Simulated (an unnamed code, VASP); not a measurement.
# Cross-check of TaP between VASP and the unnamed code, part 2 of 2

Aim: how closely do two programs agree when they are given the same cell, functional and k mesh? The cell is taken from a series of runs on this material, whose earlier steps may have relaxed, scaled, displaced or heated it; both programs get it as it stands.

VASP 6.6.1 and the unnamed code.

So far: The structure; the unnamed code: relaxation of cell and atoms, PBEsol; VASP: relaxation of cell and atoms, PBEsol.

## Step 4: Differences

Known differences besides the potentials themselves: the data sets hold 36 valence electrons in the unnamed code (on its PAW soft_1 files) and 32 in VASP; the cutoff is 420 eV in the unnamed code and 500 eV in VASP; the unnamed code makes its cores anew for this functional, VASP keeps those of its PBE data sets; the unnamed code adds a Pulay correction to the stress that steers its cell, VASP none. Total energies have different zeros and are not compared.

Both answers:

```tsv
quantity	unnamed code	VASP	difference
volume (Å³)	61.79	61.86	-0.11 %
edge a after relaxation, in the typed setting (Å)	6.107	6.110	-0.05 %
```

## Step 5: VASP: zone-centre phonons, PBEsol

Second derivatives magnify differences that forces hide, and they need a tight electronic threshold.

The input, INCAR:

```
SYSTEM = TaP
PREC = Accurate
ENCUT = 500
EDIFF = 1E-08
NELM = 120
ISMEAR = 1
SIGMA = 0.2
LREAL = .FALSE.
ALGO = Normal
GGA = PS
NBANDS = 22
LASPH = .TRUE.
LORBIT = 11
LWAVE = .FALSE.
LCHARG = .FALSE.
ISIF = 2
IBRION = 8
GGA_COMPAT = .FALSE.
EFERMI = MIDGAP
KPAR = 2
```

The input, POSCAR:

```
TaP
1.0
   -1.6548473647      1.6548473647      5.6405993371
    1.6548473647     -1.6548473647      5.6405993371
    1.6548473647      1.6548473647     -5.6405993371
Ta P
2 2
Direct
    0.7493744870      0.2493744870      0.5000000000
    0.9993744870      0.9993744870      0.0000000000
    0.1666275030      0.6666275030      0.5000000000
    0.4166275030      0.4166275030      0.0000000000
```

The input, KPOINTS:

```
Automatic mesh
0
Gamma
6 6 6
0 0 0
```

PAW data sets: Ta_pv and P (PBE family, release 64).

On the command line:

```console
mpirun -np 2 vasp_std
```

Numbers of over 12 decimals in the logs are rounded to 6 here.

The program printed:

```text
[banner, memory and clock lines left out]
running    2 mpi-ranks, on    1 nodes
[...]
[... a notice as in an earlier step ...]

 LDA part: xc-table for (Slater+PW92), standard interpolation
 POSCAR, INCAR and KPOINTS ok, starting setup
[...]
entering main loop
       N       E                     dE             d eps       ncg     rms          rms(c)
DAV:   1     0.228977734761E+03    0.22898E+03   -0.16319E+04  1320   0.138E+03
DAV:   2    -0.321749597669E+02   -0.26115E+03   -0.25133E+03  1540   0.374E+02
DAV:   3    -0.425439751621E+02   -0.10369E+02   -0.99620E+01  1732   0.647E+01
DAV:   4    -0.427153553805E+02   -0.17138E+00   -0.17008E+00  1642   0.783E+00
[...]
DAV:  14    -0.406865530085E+02    0.11502E-07   -0.78019E-09  1098   0.688E-04    0.772E-04
DAV:  15    -0.406865530230E+02   -0.14562E-07   -0.67562E-09  1092   0.672E-04    0.108E-04
DAV:  16    -0.406865530210E+02    0.20359E-08   -0.16864E-09   984   0.251E-04
   1 F= -.40686553E+02 E0= -.40686826E+02  d E =0.817913E-03
[...]
RMM:  11    -0.469515366482E-01    0.10756E-06    0.33415E-08  5672   0.389E-05    0.159E-05
RMM:  12    -0.469515139261E-01    0.22722E-07   -0.41967E-09  5930   0.207E-05    0.292E-06
RMM:  13    -0.469515225691E-01   -0.86429E-08    0.48399E-10  5217   0.136E-05    0.324E-06
 first order change of Fermi-energy  -0.86918E-05
 force on displaced ion       3 direction 2 :  -0.000 -11.204   0.002
 Linear response progress:
  Degree of freedom:   6/  6
       N       E                     dE             d eps       ncg     rms          rms(c)
RMM:   1    -0.632829407516E-01   -0.63283E-01    0.57573E-02  4761   0.147E+00
RMM:   2    -0.609088846199E-01    0.23741E-02   -0.33891E-03  3365   0.328E-01    0.247E-01
RMM:   3    -0.608997067479E-01    0.91779E-05   -0.15044E-03  3588   0.181E-01    0.179E-01
RMM:   4    -0.608804575734E-01    0.19249E-04   -0.21581E-04  3438   0.769E-02    0.109E-01
[...]
RMM:  10    -0.610294287295E-01   -0.24932E-06    0.96558E-08  3832   0.172E-04    0.578E-05
RMM:  11    -0.610294397845E-01   -0.11055E-07    0.18832E-07  3863   0.638E-05    0.111E-05
RMM:  12    -0.610294431088E-01   -0.33243E-08    0.45520E-08  3820   0.281E-05    0.583E-06
 first order change of Fermi-energy   0.76477E-01
 force on displaced ion       3 direction 3 :  -0.000   0.000 -16.228
 Linear response finished
```

Parts of OUTCAR (step 5):

```text
  Total        0.1247893      0.1247893      0.2890093      0.0000000      0.0000000      0.0000000
  in kB        3.2358375      3.2358375      7.4941300      0.0000000      0.0000000      0.0000000
  external PRESSURE =       4.6552683 kB  Pullay stress =       0.0000000 kB

 POSITION                                       TOTAL-FORCE (eV/Angst)
 -----------------------------------------------------------------------------------
      0.00000      1.65485      2.81324         0.000000     -0.000000     -0.011641
      0.00000      0.00000     11.27414        -0.000000      0.000000     -0.011641
      1.65485      0.00000      1.87976         0.000000      0.000000      0.011641
      0.00000      0.00000      4.70006        -0.000000     -0.000000      0.011641
 -----------------------------------------------------------------------------------
    total drift:                               -0.000000     -0.000000      0.000037

[... 2 further parts left out ...]
```

Methfessel-Paxton smearing is not meant for a cell with a gap.

## Step 6: unnamed code: zone-centre phonons, PBEsol

The same cell, functional, mesh and smearing now go to the unnamed code, which takes its cutoff from its data sets.

The cell is taken from a series of runs on this material, whose earlier steps may have relaxed, scaled, displaced or heated it; both programs get it as it stands.

The input, input.yaml:

```yaml
crystal:
  lattice:
    - [-1.6548473647, 1.6548473647, 5.6405993371]
    - [1.6548473647, -1.6548473647, 5.6405993371]
    - [1.6548473647, 1.6548473647, -5.6405993371]
  atoms:
    - { symbol: Ta, position: [0.749374487, 0.249374487, 0.5] }
    - { symbol: Ta, position: [0.999374487, 0.999374487, 0.0] }
    - { symbol: P, position: [0.166627503, 0.666627503, 0.5] }
    - { symbol: P, position: [0.416627503, 0.416627503, 0.0] }
kpoints:
  mp_grid: { grid: [6, 6, 6] }
hamiltonian:
  xc: pbesol
  pseudopotentials: { kind: paw, paw: { folder: soft_1 }, xc_functional: pbe }
scf:
  occupations: { method: methfessel_paxton, width: 0.2 }
output:
  eigenvalues: true
phonons:
  method: dfpt
  qmesh: [2, 2, 2]
  temperatures: { t_max: 1000, t_step: 50 }
  qpath:
    path:
      - [[0.0, 0.0, 0.0], [0.0, 0.0, 0.5], [0.25, 0.25, 0.25], [0.0, 0.5, 0.0], [0.0, 0.0, 0.0], [0.5, 0.5, -0.5], [0.27151817, 0.72848183, -0.27151817]]
      - [[-0.27151817, 0.27151817, 0.27151817], [0.0, 0.0, 0.0]]
      - [[0.0, 0.0, 0.5], [-0.04303635, 0.04303635, 0.5]]
      - [[0.5, 0.5, -0.04303635], [0.5, 0.5, -0.5]]
    npoints: 10
```

On the command line:

```console
dft run input.yaml --threads 4 --pin off --max-ram 12288MiB --backend cpu --events-out ev --progress --plain --runs-dir out
```

The program printed:

```text
[...]
largest difference from the sums on the solved wave vectors: F 7.16e-2 eV, S 1.04e-4 and C_V 3.23e-5 eV/K
  zero-point energy: 0.191251 eV/cell   skipped modes (ω ≤ 0): 3   left out of the sums: 2.40e-5 of the cell's modes: C_V's classical limit lies that fraction below 3 k_B per atom; for a crystal, a wire or a layer, F and S can be off by more, and a phonons.interpolated_qmesh denser along its periods is the remedy for the sampling
[key lines of the parts left out:]
SCF converged after 9 iterations
Free energy (F): -21099.002948 eV
Fermi energy:    16.106895 eV
```

Run time: 2.5 min. Hardware: 4 threads of Arm Neoverse V1, shared host; peak memory 0.85 GiB.

## Step 7: Differences

What differs besides the data sets and the points named for the pairs above, as far as they apply: VASP's run holds the zone centre alone; the data sets hold 36 valence electrons in the unnamed code (on its PAW soft_1 files) and 32 in VASP. Total energies have different zeros and are not compared.

The two programs side by side:

```tsv
quantity	unnamed code	VASP	difference
optical mode 1 to 2 (cm⁻¹)	141.7	141.7	-0.05 %
optical mode 3 (cm⁻¹)	184.8	185.0	-0.10 %
optical mode 4 to 5 (cm⁻¹)	333.4	334.1	-0.21 %
optical mode 6 to 7 (cm⁻¹)	361.4	362.6	-0.33 %
optical mode 8 (cm⁻¹)	372.2	372.8	-0.14 %
optical mode 9 (cm⁻¹)	406.9	408.0	-0.27 %
```

Modes are paired by rising frequency, not by their patterns, so a pair may set unlike modes beside each other; they are those without the splitting of longitudinal modes.

## Step 8: What came out

```json
{
 "difference in volume (relaxation of cell and atoms, PBEsol)": "-0.11 %",
 "r.m.s. difference of the optical zone-centre modes, each program's sorted by frequency (zone-centre phonons, PBEsol)": "0.77 cm⁻¹"
}
```

**Reading.** The difference in volume is -0.11 % (relaxation of cell and atoms, PBEsol), within the 1.2 % picked in this series as the mark of a large difference, as far as the stopping tolerances let one tell. The data sets hold unlike numbers of valence electrons (36 in the unnamed code and 32 in VASP), so part of the differences may come from the potentials. How closely two codes agree says nothing of how well the functional describes the real material.

[Lines on the potential files, build, host, timing and source positions are cut from VASP's logs without a mark.]

[Logs are printed without paths, hosts, clocks, repeated set-up lines and the standing remarks that a program may print on its own settings, such as how far it seeks lower states.]

[Hosts, paths, dates, database ids (printed as entryN), source tags and the programs' standing remarks are cut or masked in the printed files.]

[VASP runs that did not converge can be left out without a line of their own.]
